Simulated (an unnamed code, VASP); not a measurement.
**TiAu: VASP beside the unnamed code**

Aim: how closely do two programs agree when they are given the same cell, functional and k mesh? The two relaxations start from unlike cells of this crystal (the structure described is the unnamed code's start), so only their ends are compared.

Main program and level: unnamed code; plane waves, with VASP 6.6.1 beside it; BLYP with D3(BJ).

### 1. The structure

Symmetry: Pmma, No. 51, orthorhombic system. Conventional cell: a = 4.615 Å, b = 2.955 Å, c = 4.948 Å, α = 90.00°, β = 90.00°, γ = 90.00°. Ti has 8 Au at 2.83 to 2.90 Å and 4 Ti at 2.91 to 2.96 Å nearest. Au has 8 Ti at 2.83 to 2.90 Å and 4 Au at 2.89 to 2.96 Å nearest. Farther neighbours are not listed.

Structure file:

```xyz
4
Lattice="4.6151 0.0000 0.0000 0.0000 2.9552 0.0000 0.0000 0.0000 4.9475" Properties=species:S:1:pos:R:3 pbc="T T T"
Ti    1.1538    0.0000    4.0579
Ti    3.4613    0.0000    0.8896
Au    1.1538    1.4776    1.6035
Au    3.4613    1.4776    3.3440
```

### 2. VASP: relaxation of cell and atoms, BLYP with D3(BJ)

The relaxed volume is the usual yardstick between codes: in a stiff, nearly cubic crystal its relative difference is about their pressure difference at one cell divided by the bulk modulus.

Lines of VASP's logs that name or quote its potential files are left out.

Input file INCAR:

```
SYSTEM = TiAu
PREC = Accurate
ENCUT = 500
EDIFF = 1E-07
NELM = 120
ISMEAR = 0
SIGMA = 0.1
LREAL = .FALSE.
ALGO = Normal
GGA = B5
ALDAX = 1
AGGAX = 1
AGGAC = 1
ALDAC = 0
IVDW = 12
VDW_S6 = 1
VDW_S8 = 2.6996
VDW_A1 = 0.4298
VDW_A2 = 4.2359
NBANDS = 29
LASPH = .TRUE.
LORBIT = 11
LWAVE = .FALSE.
LCHARG = .FALSE.
ISIF = 3
IBRION = 2
NSW = 80
EDIFFG = -0.005
GGA_COMPAT = .FALSE.
NELMIN = 4
KPAR = 2
```

Input file POSCAR:

```
TiAu
1.0
    4.6365903918      0.0000000000      0.0000000000
    0.0000000000      2.8199863379      0.0000000000
    0.0000000000      0.0000000000      4.9200433456
Ti Au
2 2
Direct
    0.2500000542      0.0000000000      0.8164799470
    0.7500001625      0.0000000000      0.1835200530
    0.2500000542      0.5000000000      0.3171177901
    0.7500001625      0.5000000000      0.6828822099
```

Input file KPOINTS:

```
Automatic mesh
0
Gamma
8 12 8
0 0 0
```

PAW data sets: Ti_sv and Au (PBE family, release 64).

Run with:

```
> mpirun -np 2 vasp_std
```

Numbers of over 12 decimals in the logs are rounded to 6 here.

The log of the run:

```text
[banner, memory and clock lines left out]
running    2 mpi-ranks, on    1 nodes
 distrk:  each k-point on    1 cores,    2 groups
 distr:  one band on    1 cores,    1 groups

 POSCAR found type information on POSCAR TiAu
 POSCAR found :  2 types and       4 ions
|                                                                             |
|               ----> ADVICE to this user running VASP <----                  |
|                                                                             |
|     You enforced a specific xc type in the INCAR file but a different       |
|     [... a line on the potential file left out ...]
|     I HOPE YOU KNOW WHAT YOU ARE DOING!                                     |
|                                                                             |

 LDA part: xc-table for (Slater(with rela. corr.)+VWN5), standard interpolation
 POSCAR, INCAR and KPOINTS ok, starting setup
 FFT: planning ... GRIDC
 FFT: planning ... GRID_SOFT
 FFT: planning ... GRID
 WAVECAR not read
 entering main loop
       N       E                     dE             d eps       ncg     rms          rms(c)
DAV:   1     0.525151060574E+03    0.52515E+03   -0.22969E+04 10158   0.182E+03
DAV:   2     0.327755100980E+02   -0.49238E+03   -0.47452E+03 10530   0.511E+02
DAV:   3    -0.189361295295E+02   -0.51712E+02   -0.49924E+02 16562   0.143E+02
DAV:   4    -0.225634427907E+02   -0.36273E+01   -0.35683E+01 13773   0.343E+01
DAV:   5    -0.227538014299E+02   -0.19036E+00   -0.19019E+00 14210   0.640E+00    0.165E+01
DAV:   6    -0.197584040272E+02    0.29954E+01   -0.99465E+00 11259   0.246E+01    0.659E+00
DAV:   7    -0.196584860194E+02    0.99918E-01   -0.16568E+00 15321   0.830E+00    0.287E+00
DAV:   8    -0.196053848658E+02    0.53101E-01   -0.40212E-01 13800   0.483E+00    0.253E+00
DAV:   9    -0.195976347981E+02    0.77501E-02   -0.44115E-02 11755   0.206E+00    0.451E-01
DAV:  10    -0.195939290927E+02    0.37057E-02   -0.17898E-02 14646   0.112E+00    0.646E-02
DAV:  11    -0.195940706589E+02   -0.14157E-03   -0.70840E-04 14125   0.168E-01    0.401E-02
DAV:  12    -0.195940810567E+02   -0.10398E-04   -0.80643E-05 14668   0.530E-02    0.182E-02
DAV:  13    -0.195940767798E+02    0.42769E-05   -0.12521E-05 11822   0.346E-02    0.356E-03
DAV:  14    -0.195940772939E+02   -0.51408E-06   -0.18278E-06 14784   0.831E-03    0.191E-03
DAV:  15    -0.195940773601E+02   -0.66218E-07   -0.60776E-08  7278   0.223E-03
   1 F= -.25906955E+02 E0= -.25889540E+02  d E =-.259070E+02
[...]
2 F= -.25906957E+02 E0= -.25889572E+02  d E =-.144786E-05
[...]
3 F= -.25906958E+02 E0= -.25889559E+02  d E =-.293893E-05
 curvature:  -0.29 expect dE=-0.298E-05 dE for cont linesearch -0.473E-06
 ZBRENT: interpolating
 opt :   0.3940  next Energy=   -25.906959 (dE=-0.326E-05)
 bond charge predicted
       N       E                     dE             d eps       ncg     rms          rms(c)
DAV:   1    -0.195927942270E+02   -0.45517E-03   -0.76416E-05 10808   0.898E-02    0.112E-02
DAV:   2    -0.195927921406E+02    0.20864E-05   -0.97353E-06 10616   0.271E-02    0.462E-03
DAV:   3    -0.195927919041E+02    0.23652E-06   -0.20594E-06 14624   0.979E-03    0.206E-03
DAV:   4    -0.195927918779E+02    0.26223E-07   -0.47543E-07 10864   0.481E-03
   4 F= -.25906958E+02 E0= -.25889555E+02  d E =-.287269E-05
 curvature:  -0.20 expect dE=-0.551E-06 dE for cont linesearch -0.106E-06
 trial: gam= 0.00957 g(F)=  0.685E-06 g(S)=  0.211E-05 ort = 0.267E-05 (trialstep = 0.879E+00)
 search vector abs. value=  0.285E-05
 reached required accuracy - stopping structural energy minimisation
```

Parts of OUTCAR (step 2):

```text
ion  position               nearest neighbor table
   1  0.250  0.000  0.816-   4 2.79   4 2.79   4 2.79   4 2.79   3 2.83   3 2.83   3 2.84   3 2.84

  LATTYP: Found a simple orthorhombic cell.
 ALAT       =     2.8199863379
 B/A-ratio  =     1.6441889556
 C/A-ratio  =     1.7447046744

 Subroutine GETGRP returns: Found  8 space group operations
 (whereof  4 operations were pure point group operations)

The static configuration has the point symmetry C_2h.
 The point group associated with its full space group is D_2h.

 Found    175 irreducible k-points:

   k-points           NKPTS =    175   k-points in BZ     NKDIM =    175   number of bands    NBANDS=     29

   dimension x,y,z NGX =    36 NGY =   24 NGZ =   36
   dimension x,y,z NGXF=    72 NGYF=   48 NGZF=   72

   ENCUT  =  500.0 eV  36.75 Ry    6.06 a.u.   8.45  5.14  8.97*2*pi/ulx,y,z

   NELECT =      46.0000    total number of electrons

 k-points in reciprocal lattice and weights: Automatic mesh
   0.00000000  0.00000000  0.00000000       0.001
   0.12500000  0.00000000  0.00000000       0.003
   0.25000000  0.00000000  0.00000000       0.003
   0.37500000  0.00000000  0.00000000       0.003
   0.50000000  0.00000000  0.00000000       0.001
   0.00000000  0.08333333  0.00000000       0.003
   0.12500000  0.08333333  0.00000000       0.005
   0.25000000  0.08333333  0.00000000       0.005
   0.37500000  0.08333333  0.00000000       0.005
[...]
0.37500000  0.50000000  0.50000000       0.003
   0.50000000  0.50000000  0.50000000       0.001

 Edisp (eV)   -6.31462

 average (electrostatic) potential at core
       1 -70.3233       2 -70.3233       3 -64.3182       4 -64.3182

 E-fermi :  10.7313

 k-point     1 :       0.0000    0.0000    0.0000
  band No.  band energies     occupation
    ...
     20       7.4748      2.00000
     21       9.3872      2.00000
     22      10.2782      2.00000
     23      10.2907      2.00000
     24      10.4877      1.99943
     25      10.8247      0.18659
     26      12.2991      0.00000
     27      12.9259      0.00000
     28      12.9571      0.00000
     29      13.1838      0.00000

 k-point     2 :       0.1250    0.0000    0.0000
  band No.  band energies     occupation
    ...
     20       7.4105      2.00000
     21       9.6561      2.00000
     22       9.8015      2.00000
     23      10.2598      2.00000
     24      10.6196      1.88597
     25      10.8845      0.03024
     26      12.2856      0.00000
     27      12.8516      0.00000
     28      12.9714      0.00000
     29      13.2208      0.00000

 k-point     3 :       0.2500    0.0000    0.0000
  band No.  band energies     occupation
    ...
     20       7.0599      2.00000
     21       9.4081      2.00000
     22      10.1819      2.00000
     23      10.2529      2.00000
     24      10.5574      1.98609
     25      11.0342      0.00002
     26      12.0977      0.00000
     27      12.7209      0.00000
     28      12.9733      0.00000
     29      12.9787      0.00000

 Edisp (eV)   -6.31417

  Total       0.01215    -0.00520     0.00043     0.00000     0.00000     0.00000
  in kB       0.30277    -0.12964     0.01083     0.00000     0.00000     0.00000
  external pressure =        0.06 kB  Pullay stress =        0.00 kB

  energy-cutoff  :      500.00
  volume of cell :       64.32
      direct lattice vectors                 reciprocal lattice vectors
     4.636686263  0.000000000 -0.000000000     0.215671267  0.000000000  0.000000000
     0.000000000  2.819677639  0.000000000     0.000000000  0.354650470  0.000000000
    -0.000000000  0.000000000  4.919526232     0.000000000  0.000000000  0.203271606

 POSITION                                       TOTAL-FORCE (eV/Angst)
 -----------------------------------------------------------------------------------
      1.15917      0.00000      4.01674        -0.000000      0.000000      0.002282
      3.47752      0.00000      0.90279         0.000000      0.000000     -0.002282
      1.15917      1.40984      1.56010        -0.000000     -0.000000      0.001376
      3.47752      1.40984      3.35943         0.000000      0.000000     -0.001376
 -----------------------------------------------------------------------------------
    total drift:                                0.000603     -0.000000     -0.001150

  FREE ENERGIE OF THE ION-ELECTRON SYSTEM (eV)
  ---------------------------------------------------
  free  energy   TOTEN  =       -25.9069581293 eV

  energy  without entropy=      -25.8721514006  energy(sigma->0) =      -25.88955476

 reached required accuracy - stopping structural energy minimisation

 total charge
# of ion       s       p       d       tot
------------------------------------------
    1        2.195   6.118   1.972  10.284
    2        2.195   6.118   1.972  10.284
    3        0.737   0.540   8.613   9.890
    4        0.737   0.540   8.613   9.890
--------------------------------------------------
tot          5.864  13.314  21.170  40.349

[... 3 further parts left out ...]
```

CONTCAR:

```
TiAu
   1.00000000000000
     4.6366862626205627    0.0000000000000000   -0.0000000000000000
     0.0000000000000000    2.8196776393060192    0.0000000000000000
    -0.0000000000000000    0.0000000000000000    4.9195262316746211
  Ti              Au
     2     2
Direct
     0.2500000542000009    0.0000000000000000    0.8164886522768386
     0.7500001625000010    0.0000000000000000    0.1835113477231614
     0.2500000542000009    0.5000000000000000    0.3171237398844087
     0.7500001625000010    0.5000000000000000    0.6828762601155913
```

Dispersion corrections of this kind ignore metallic screening and tend to overbind metals.

(Part 1 of 2 ends here.)

[Lines on the potential files, build, host, timing and source positions are cut from VASP's logs without a mark.]

[Logs are printed without paths, hosts, clocks, repeated set-up lines and the standing remarks that a program may print on its own settings, such as how far it seeks lower states.]

[Hosts, paths, dates, database ids (printed as entryN), source tags and the programs' standing remarks are cut or masked in the printed files.]

[VASP runs that did not converge can be left out without a line of their own.]
